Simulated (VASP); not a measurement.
# Ca3GeN (P4/mmm) in VASP: further runs

Ca3GeN is run at these levels: PBEsol; tasks: single point.

Everything below comes from runs of VASP 6.6.1. Logs are shortened: lines on timing, memory, paths and dates and some standing lists are left out, and cuts for length are marked.

## 1. The cell of the first run

It takes space group P4/mmm (No. 123, tetragonal). The conventional cell has a = 4.567 Å, b = 4.567 Å, c = 5.138 Å, α = 90.00°, β = 90.00°, γ = 90.00°. Ca (site symmetry mmm) has 2 N at 2.28 Å within 3.0 Å. Within 3.5 Å of Ca (site symmetry 4/mmm) lie 2 N at 2.57 Å and 4 Ge at 3.23 Å and 8 Ca at 3.44 Å. Within 4.2 Å of Ge (site symmetry 4/mmm) lie 12 Ca at 3.23 to 3.44 Å and 8 N at 4.13 Å. Within 3.0 Å of N (site symmetry 4/mmm) lie 6 Ca at 2.28 to 2.57 Å.

## 2. Single point, PBEsol (strain -0.040 along x and y, +0.080 along z)

File INCAR:

```
PREC     = Accurate       # precision mode
ENCUT    = 520            # plane-wave cutoff, eV
EDIFF    = 1E-7           # SCF threshold, eV
ISMEAR   = 0              # smearing method
SIGMA    = 0.15           # smearing width, eV
LREAL    = F              # projectors in reciprocal space
LASPH    = T              # aspherical terms in the spheres
NELM     = 80             # most SCF steps
ALGO     = Normal         # electronic algorithm
ISIF     = 2              # what is computed and relaxed
LWAVE    = F              # write WAVECAR
LCHARG   = T              # write CHGCAR
GGA      = PS             # functional
LELF     = T              # ELF
LVHAR    = T            
NBANDS   = 32             # bands
```

File KPOINTS:

```
regular mesh
0
Gamma
  10 10 10
```

File POSCAR:

```
Ca3GeN
1.0
    4.5670080000      0.0000000000      0.0000000000
    0.0000000000      4.5670080000      0.0000000000
    0.0000000000      0.0000000000      5.1378840000
Ca Ge N
3 1 1
Direct
    0.0000000000      0.5000000000      0.5000000000
    0.5000000000      0.0000000000      0.5000000000
    0.5000000000      0.5000000000      0.0000000000
    0.0000000000      0.0000000000      0.0000000000
    0.5000000000      0.5000000000      0.5000000000
```

Potentials or basis: VASP PAW PBE potentials, release 64 (Ca_sv, Ge_d, N).

Run with:

```console
$ cat potpaw_PBE.64/Ca_sv/POTCAR potpaw_PBE.64/Ge_d/POTCAR potpaw_PBE.64/N/POTCAR > POTCAR
$ mpirun -np 1 vasp_std > vasp.out
```

OUTCAR:

```text
PREC = Accurate
   ENCUT = 520
   EDIFF = 1E-7
   ISMEAR = 0
   LREAL = F
   LASPH = T
   NELM = 80
   ISIF = 2
   GGA = PS

 ion  position               nearest neighbor table
   1  0.000  0.500  0.500-   5 2.28   5 2.28
   2  0.500  0.000  0.500-   5 2.28   5 2.28
   3  0.500  0.500  0.000-
   4  0.000  0.000  0.000-
   5  0.500  0.500  0.500-   1 2.28   2 2.28   2 2.28   1 2.28

  LATTYP: Found a simple tetragonal cell.
 ALAT       =     4.5670080000
 C/A-ratio  =     1.1250000000

  Lattice vectors:

 A1 = (   4.5670080000,   0.0000000000,   0.0000000000)
 A2 = (   0.0000000000,   4.5670080000,   0.0000000000)
 A3 = (   0.0000000000,   0.0000000000,   5.1378840000)

Analysis of symmetry for initial positions (statically):
=====================================================================
 Subroutine PRICEL returns:
 Original cell was already a primitive cell.

 Routine SETGRP: Setting up the symmetry group for a
 simple tetragonal supercell.

 Subroutine GETGRP returns: Found 16 space group operations
 (whereof 16 operations were pure point group operations)
 out of a pool of 16 trial point group operations.

The static configuration has the point symmetry D_4h.

Analysis of symmetry for dynamics (positions and initial velocities):
=====================================================================
 Subroutine PRICEL returns:
 Original cell was already a primitive cell.

 Routine SETGRP: Setting up the symmetry group for a
 simple tetragonal supercell.

 Subroutine GETGRP returns: Found 16 space group operations
 (whereof 16 operations were pure point group operations)
 out of a pool of 16 trial point group operations.

The dynamic configuration has the point symmetry D_4h.

 Subroutine INISYM returns: Found 16 space group operations
 (whereof 16 operations are pure point group operations),
 and found     1 'primitive' translations

----------------------------------------------------------------------------------------

                                     Primitive cell

  volume of cell :     107.1637

  direct lattice vectors                    reciprocal lattice vectors
     4.567008000  0.000000000  0.000000000     0.218961736  0.000000000  0.000000000
     0.000000000  4.567008000  0.000000000     0.000000000  0.218961736  0.000000000
     0.000000000  0.000000000  5.137884000     0.000000000  0.000000000  0.194632654

  length of vectors
     4.567008000  4.567008000  5.137884000     0.218961736  0.218961736  0.194632654

  position of ions in fractional coordinates (direct lattice)
     0.000000000  0.500000000  0.500000000
     0.500000000  0.000000000  0.500000000
     0.500000000  0.500000000  0.000000000
     0.000000000  0.000000000  0.000000000
     0.500000000  0.500000000  0.500000000

  ion indices of the primitive-cell ions
   primitive index   ion index
                 1           1
                 2           2
                 3           3
                 4           4
                 5           5

----------------------------------------------------------------------------------------

 KPOINTS: regular mesh

Automatic generation of k-mesh.
 Grid dimensions read from file:
 generate k-points for:   10   10   10

 Generating k-lattice:

  Cartesian coordinates                     Fractional coordinates (reciprocal lattice)
     0.021896174  0.000000000  0.000000000     0.100000000  0.000000000  0.000000000
     0.000000000  0.021896174  0.000000000     0.000000000  0.100000000  0.000000000
     0.000000000  0.000000000  0.019463265     0.000000000  0.000000000  0.100000000

  Length of vectors
     0.021896174  0.021896174  0.019463265

  Shift w.r.t. Gamma in fractional coordinates (k-lattice)
     0.000000000  0.000000000  0.000000000

 Subroutine IBZKPT returns following result:
 ===========================================

 Found    126 irreducible k-points:

 Following reciprocal coordinates:
            Coordinates               Weight
  0.000000  0.000000  0.000000      1.000000
  0.100000  0.000000  0.000000      4.000000
  0.200000  0.000000  0.000000      4.000000
  0.300000  0.000000  0.000000      4.000000
  0.400000  0.000000  0.000000      4.000000
  0.500000  0.000000  0.000000      2.000000
[... 16 lines left out ...]
  0.100000  0.000000  0.100000      8.000000
  0.200000  0.000000  0.100000      8.000000
 [... further k-points ...]
   k-points           NKPTS =    126   k-points in BZ     NKDIM =    126   number of bands    NBANDS=     32
   number of dos      NEDOS =    301   number of ions     NIONS =      5
   total plane-waves  NPLWV =  51840
   dimension x,y,z NGX =    36 NGY =   36 NGZ =   40
   dimension x,y,z NGXF=    72 NGYF=   72 NGZF=   80
   ions per type =               3   1   1
   NGX,Y,Z   is equivalent  to a cutoff of  13.10, 13.10, 12.94 a.u.
   NGXF,Y,Z  is equivalent  to a cutoff of  26.21, 26.21, 25.89 a.u.
 SYSTEM =  unknown system
   PREC   = accura    normal or accurate (medium, high low for compatibility)
   ISTART =      0    job   : 0-new  1-cont  2-samecut
   ICHARG =      2    charge: 1-file 2-atom 10-const
   ISPIN  =      1    spin polarized calculation?
   LNONCOLLINEAR =      F non collinear calculations
   LSORBIT =      F    spin-orbit coupling
   LASPH  =      T    aspherical Exc in radial PAW
   ENCUT  =  520.0 eV  38.22 Ry    6.18 a.u.   8.49  8.49  9.55*2*pi/ulx,y,z
   NELM   =     80;   NELMIN=  2; NELMDL= -5     # of ELM steps
   EDIFF  = 0.1E-06   stopping-criterion for ELM
   LREAL  =      F    real-space projection
   EDIFFG = 0.1E-05   stopping-criterion for IOM
   NSW    =      0    number of steps for IOM
   IBRION =     -1    ionic relax: 0-MD 1-quasi-New 2-CG
   NFREE  =      0    steps in history (QN), initial steepest desc. (CG)
   ISIF   =      2    stress and relaxation
   ISYM   =      2    0-nonsym 1-usesym 2-fastsym
   POTIM  = 0.5000    time-step for ionic-motion
   TEBEG  =    0.0;   TEEND  =   0.0 temperature during run
   PSTRESS=    0.0 pullay stress
   NELECT =      49.0000    total number of electrons
   NUPDOWN=      -1.0000    fix difference up-down
   EMIN   =  10.00;   EMAX   =-10.00  energy-range for DOS
   EFERMI =   0.00;   METHOD = LEGACY
   ISMEAR =     0;   SIGMA  =   0.15  broadening in eV -4-tet -1-fermi 0-gaus
   EFERMI_NEDOS =   21; number of points for ismear=-14 and -15
   IALGO  =     38    algorithm
   IMIX   =      4    mixing-type and parameters
     AMIX     =   0.40;   BMIX     =  1.00
     AMIX_MAG =   1.60;   BMIX_MAG =  1.00
  volume/ion in A,a.u.               =      21.43       144.64
  Fermi-wavevector in a.u.,A,eV,Ry     =   1.261220  2.383361 21.642466  1.590676
  Thomas-Fermi vector in A             =   2.394690
   LORBIT       =      0    0 simple, 1 ext, 2 COOP (PROOUT), +10 PAW based schemes
   GGA     = PS    functional components
   LHFCALC =     F    Hartree Fock is set to
   AEXX    =    0.0000 exact exchange contribution
   IVDW    =     0    specifies the selected vdW correction
   LEPSILON=     F    determine dielectric tensor
   LRPA    =     F    only Hartree local field effects (RPA)
 non-spin polarized calculation
 Gauss-broadening in eV      SIGMA  =   0.15
  energy-cutoff  :      520.00
  volume of cell :      107.16
 maximum number of plane-waves:      2909
 NGX is ok and might be reduce to    36
   NGX = 17   NGY = 17   NGZ = 19

 number of electron      48.9999993 magnetization

 Free energy of the ion-electron system (eV)
  ---------------------------------------------------
  ext. energy  EPLUGINS =         0.00000000
  ---------------------------------------------------
  free energy    TOTEN  =       -23.68770627 eV

  energy without entropy =      -23.65511431  energy(sigma->0) =      -23.67141029

 E-fermi :   3.1998     XC(G=0):  -9.8224

 val. band max:        3.1927445520   @ k =   0.2000   0.1000   0.5000
 cond. band min:       3.2057839165   @ k =   0.4000   0.1000   0.1000
 fundamental gap:      0.0130393645
 Fermi energy:         3.1997581522

 k-point     1 :       0.0000    0.0000    0.0000
  band No.  band energies     occupation
      1     -36.6221      2.00000
      2     -36.1094      2.00000
      3     -35.9984      2.00000
      4     -20.0130      2.00000
      5     -20.0058      2.00000
      6     -19.9759      2.00000
[... 24 lines left out ...]
     31       5.7987      0.00000
     32       7.8349      0.00000

 k-point     2 :       0.1000    0.0000    0.0000
  band No.  band energies     occupation
      1     -36.6219      2.00000
      2     -36.1067      2.00000
      3     -36.0011      2.00000
      4     -20.0133      2.00000
      5     -20.0057      2.00000
      6     -19.9761      2.00000
[... 24 lines left out ...]
     31       6.3014      0.00000
     32       7.9376      0.00000

 k-point     3 :       0.2000    0.0000    0.0000
  band No.  band energies     occupation
      1     -36.6213      2.00000
      2     -36.0989      2.00000
      3     -36.0090      2.00000
      4     -20.0140      2.00000
      5     -20.0055      2.00000
      6     -19.9764      2.00000
[... 24 lines left out ...]
     31       7.1197      0.00000
     32       8.1614      0.00000

 k-point     4 :       0.3000    0.0000    0.0000
  band No.  band energies     occupation
      1     -36.6207      2.00000
      2     -36.0866      2.00000
      3     -36.0213      2.00000
      4     -20.0150      2.00000
      5     -20.0053      2.00000
      6     -19.9768      2.00000
[... 654 lines left out ...]
     31       6.0728      0.00000
     32       7.7817      0.00000

 k-point    23 :       0.1000    0.0000    0.1000
  band No.  band energies     occupation
      1     -36.6216      2.00000
      2     -36.1070      2.00000
      3     -36.0011      2.00000
      4     -20.0133      2.00000
      5     -20.0058      2.00000
      6     -19.9761      2.00000
[... 24 lines left out ...]
     31       6.5704      0.00000
     32       7.8848      0.00000

 k-point    24 :       0.2000    0.0000    0.1000
  band No.  band energies     occupation
      1     -36.6211      2.00000
      2     -36.0991      2.00000
      3     -36.0090      2.00000
      4     -20.0140      2.00000
      5     -20.0056      2.00000
      6     -19.9764      2.00000
[... 24 lines left out ...]
     31       7.2936      0.00000
     32       8.1452      0.00000

 [... further k-points ...]

------------------------ aborting loop because EDIFF is reached ----------------------------------------

  FORCE on cell =-STRESS in cart. coord.  units (eV):
  Direction    XX          YY          ZZ          XY          YZ          ZX
  --------------------------------------------------------------------------------------
  -------------------------------------------------------------------------------------
  Total        3.2127581      3.2127581     -3.2985873      0.0000000     -0.0000000      0.0000000
  in kB       48.0331172     48.0331172    -49.3163271      0.0000000     -0.0000000      0.0000000
  external PRESSURE =      15.5833024 kB  Pullay stress =       0.0000000 kB

 VOLUME and BASIS-vectors are now :
 -----------------------------------------------------------------------------
  energy-cutoff  :      520.00
  volume of cell :      107.16
      direct lattice vectors                 reciprocal lattice vectors
     4.567008000  0.000000000  0.000000000     0.218961736  0.000000000  0.000000000
     0.000000000  4.567008000  0.000000000     0.000000000  0.218961736  0.000000000
     0.000000000  0.000000000  5.137884000     0.000000000  0.000000000  0.194632654

 POSITION                                       TOTAL-FORCE (eV/Angst)
 -----------------------------------------------------------------------------------
      0.00000      2.28350      2.56894         0.000000      0.000000      0.000000
      2.28350      0.00000      2.56894         0.000000      0.000000      0.000000
      2.28350      2.28350      0.00000         0.000000      0.000000      0.000000
      0.00000      0.00000      0.00000         0.000000      0.000000      0.000000
      2.28350      2.28350      2.56894         0.000000      0.000000      0.000000
 -----------------------------------------------------------------------------------
    total drift:                                0.000000      0.000000      0.000000

  FREE ENERGIE OF THE ION-ELECTRON SYSTEM (eV)
  ---------------------------------------------------
  free  energy   TOTEN  =       -23.6877062673 eV

  energy  without entropy=      -23.6551143072  energy(sigma->0) =      -23.67141029
```

Wall time 4.2 min (1 thread of Intel Xeon 6975P-C (Granite Rapids), shared host); peak memory 0.51 GiB.

What came out:

```
Free energy            : -23.6877 eV
Pressure               : 1.6 GPa
Band gap on the k mesh : zero (an odd number of electrons rules out a gap without spin polarisation)
```

Levels at points of the mesh, in eV from the Fermi level:
```tsv
k point	band 23	band 24	band 25	band 26	band 27	band 28
(0.00, 0.00, 0.00)	0.78	0.81	1.24	1.24	1.25	2.06
(0.50, 0.00, 0.00)	-0.55	-0.43	0.12	2.11	2.74	3.21
(0.50, 0.50, 0.00)	-0.90	-0.90	-0.44	3.00	3.00	3.36
(0.00, 0.00, 0.50)	-0.35	0.25	0.25	2.08	2.67	3.02
(0.50, 0.00, 0.50)	-0.78	-0.71	-0.04	2.86	3.25	3.68
(0.50, 0.50, 0.50)	-0.82	-0.82	-0.53	2.37	2.37	3.41
```

Caveat: the cell differs from its parent crystal (strain -0.040 along x and y, +0.080 along z); the stress differs along the axes, from -5 to 5 GPa; the PAW data sets were made with another functional, which shifts forces and pressure a little.

## 3. Single point, PBEsol (strain +0.040 along x and y, -0.080 along z)

File INCAR:

```
SYSTEM = Ca3GeN
ALGO = Normal ; EDIFF = 1E-6
ENCUT = 520 ; GGA = PS
ISIF = 2 ; ISMEAR = 0
LASPH = .True. ; LCHARG = .True.
LELF = .True. ; LREAL = .False.
LVHAR = .True. ; LWAVE = .False.
NBANDS = 32 ; NELM = 100
PREC = Accurate ; SIGMA = 0.15
```

File KPOINTS:

```
k-points
0
Gamma
  10 10 10
  0 0 0
```

POSCAR, as its differences from that of step 2:

```diff
@@ -2,5 +2,5 @@
 1.0
-    4.5670080000      0.0000000000      0.0000000000
-    0.0000000000      4.5670080000      0.0000000000
-    0.0000000000      0.0000000000      5.1378840000
+    4.9475920000      0.0000000000      0.0000000000
+    0.0000000000      4.9475920000      0.0000000000
+    0.0000000000      0.0000000000      4.3767160000
 Ca Ge N
```

Potentials or basis: VASP PAW PBE potentials, release 64 (Ca_sv, Ge_d, N).

Run with:

```console
$ cat potpaw_PBE.64/Ca_sv/POTCAR potpaw_PBE.64/Ge_d/POTCAR potpaw_PBE.64/N/POTCAR > POTCAR
$ mpirun -np 1 vasp_std > vasp.out
```

Run time: 4.8 min. Hardware: 1 thread of Intel Xeon 6975P-C (Granite Rapids), shared host; peak memory 0.52 GiB.

It converged, with:

* Free energy: -23.6457 eV
* Pressure: 1.5 GPa
* Band gap on the k mesh: zero (an odd number of electrons rules out a gap without spin polarisation)

Stress tensor (GPa, compression positive):
```
-2.23  0.00  0.00
 0.00 -2.23  0.00
 0.00  0.00  8.94
```

Levels at points of the mesh, in eV from the Fermi level:
```csv
k point,band 21,band 22,band 23,band 24,band 25,band 26,band 27,band 28,band 29,band 30
"(0.00, 0.00, 0.00)",-0.99,0.03,0.92,0.92,0.97,1.07,1.53,1.84,2.32,2.32
"(0.50, 0.00, 0.00)",-1.76,-0.96,-0.21,-0.05,0.52,2.04,2.78,3.38,3.61,4.09
"(0.50, 0.50, 0.00)",-2.66,-0.74,-0.74,-0.27,0.26,2.78,3.50,3.50,4.04,4.04
"(0.00, 0.00, 0.50)",-1.91,-1.19,-1.19,-0.24,-0.24,2.44,2.63,2.84,4.17,4.36
"(0.50, 0.00, 0.50)",-2.47,-1.38,-0.97,-0.79,-0.30,3.14,3.18,3.26,3.39,4.01
"(0.50, 0.50, 0.50)",-2.54,-2.39,-0.93,-0.56,-0.56,2.12,2.92,2.92,3.68,4.27
```

Caveat: the cell differs from its parent crystal (strain +0.040 along x and y, -0.080 along z); the stress differs along the axes, from -2 to 9 GPa; the PAW data sets were made with another functional, which shifts forces and pressure a little.
